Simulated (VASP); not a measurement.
# Au2O4F11 (a cell with a defect): single point with PBE+D3(BJ)

The system is Au2O4F11 (a cell with a defect).

```
CELL_PARAMETERS angstrom
-1.11926 3.92263 4.99945
4.97535 -1.03723 4.99945
3.96891 4.95986 0.00000
ATOMIC_POSITIONS crystal
Au 0.98383 0.99183 0.01191
Au 0.52797 0.51987 0.47844
O 0.28127 0.24779 0.33029
O 0.13636 0.33555 0.24544
O 0.69761 0.70349 0.70531
O 0.69406 0.86782 0.71724
F 0.45065 0.81249 0.51304
F 0.07895 0.72226 0.99939
F 0.52240 0.41324 0.80860
F 0.96283 0.08721 0.70362
F 0.66466 0.98482 0.06078
F 0.91491 0.41046 0.41214
F 0.91169 0.27516 0.05423
F 0.56556 0.22004 0.49409
F 0.01376 0.89602 0.33110
F 0.45806 0.62908 0.18884
F 0.27448 0.04066 0.90950
```

| Item | Value |
| --- | --- |
| Program | VASP 6.6.1 |
| Task | single point |
| Functional | PBE |
| Dispersion | D3(BJ) |
| Potentials or basis | VASP PAW PBE potentials, release 64 (Au, O, F) |
| Cutoff | 520 eV |
| k mesh | 2 × 2 × 2 |
| Occupations | fermi-dirac, width 0.05 eV |
| Spin | no spin polarisation |

The largest force is 4.446 eV/Å. The band gap on the k mesh is 0.16 eV, indirect (least direct gap 0.19 eV) and the dispersion energy per atom is -0.071 eV.

Forces in eV/Å, atoms in the order of the input:
```
Au   4.389 -0.651  0.282
Au   1.625  0.315 -2.540
O   -1.178  2.886  0.221
O   -2.034 -2.515  1.385
O    2.045 -0.457  1.519
O   -1.258  0.729 -1.041
F   -1.396  0.552 -0.811
F   -2.366  0.357 -1.292
F   -0.237 -0.824  0.780
F   -0.581 -0.392  0.167
F   -0.037  0.950  0.158
F    2.299 -0.020 -0.698
F   -0.623 -0.401 -0.816
F    0.928 -0.891  1.189
F   -0.176 -0.762 -0.083
F   -0.480  0.101  0.118
F   -0.920  1.024  1.461
```

Levels at points of the mesh, in eV from the valence-band top:
```tsv
k point	band 58	band 59	band 60	band 61	band 62	band 63	band 64	band 65
(0.00, 0.00, 0.00)	-0.37	-0.24	-0.16	-0.05	0.16	0.25	0.43	2.03
(0.50, 0.00, 0.00)	-0.34	-0.21	-0.18	-0.10	0.20	0.25	0.40	2.03
(0.00, 0.50, 0.00)	-0.25	-0.20	-0.17	-0.07	0.17	0.22	0.39	2.11
(0.50, 0.50, 0.00)	-0.31	-0.26	-0.11	-0.07	0.18	0.26	0.35	2.12
(0.00, 0.00, 0.50)	-0.24	-0.22	-0.16	-0.08	0.17	0.29	0.39	2.07
(0.50, 0.00, 0.50)	-0.37	-0.27	-0.12	0.00	0.19	0.27	0.40	2.06
(0.00, 0.50, 0.50)	-0.24	-0.21	-0.13	-0.05	0.16	0.26	0.38	2.15
(0.50, 0.50, 0.50)	-0.25	-0.20	-0.15	-0.09	0.22	0.24	0.32	2.15
```

It took 8.4 min on 1 thread of AMD EPYC 7R43 64-Core Processor (Zen 3) (shared host), peak memory 0.39 GiB.

Caveat: the k mesh is coarse (spacing up to 0.55 Å⁻¹), so the values aren't converged; the cell carries a net charge on a neutralising background, which shifts energy and pressure; the cell is charged against a uniform background, so pressure and absolute levels hang on convention; the standard files for N, O and F lose accuracy on very short bonds; spin-orbit coupling is left out, which moves the levels of the heavy elements.
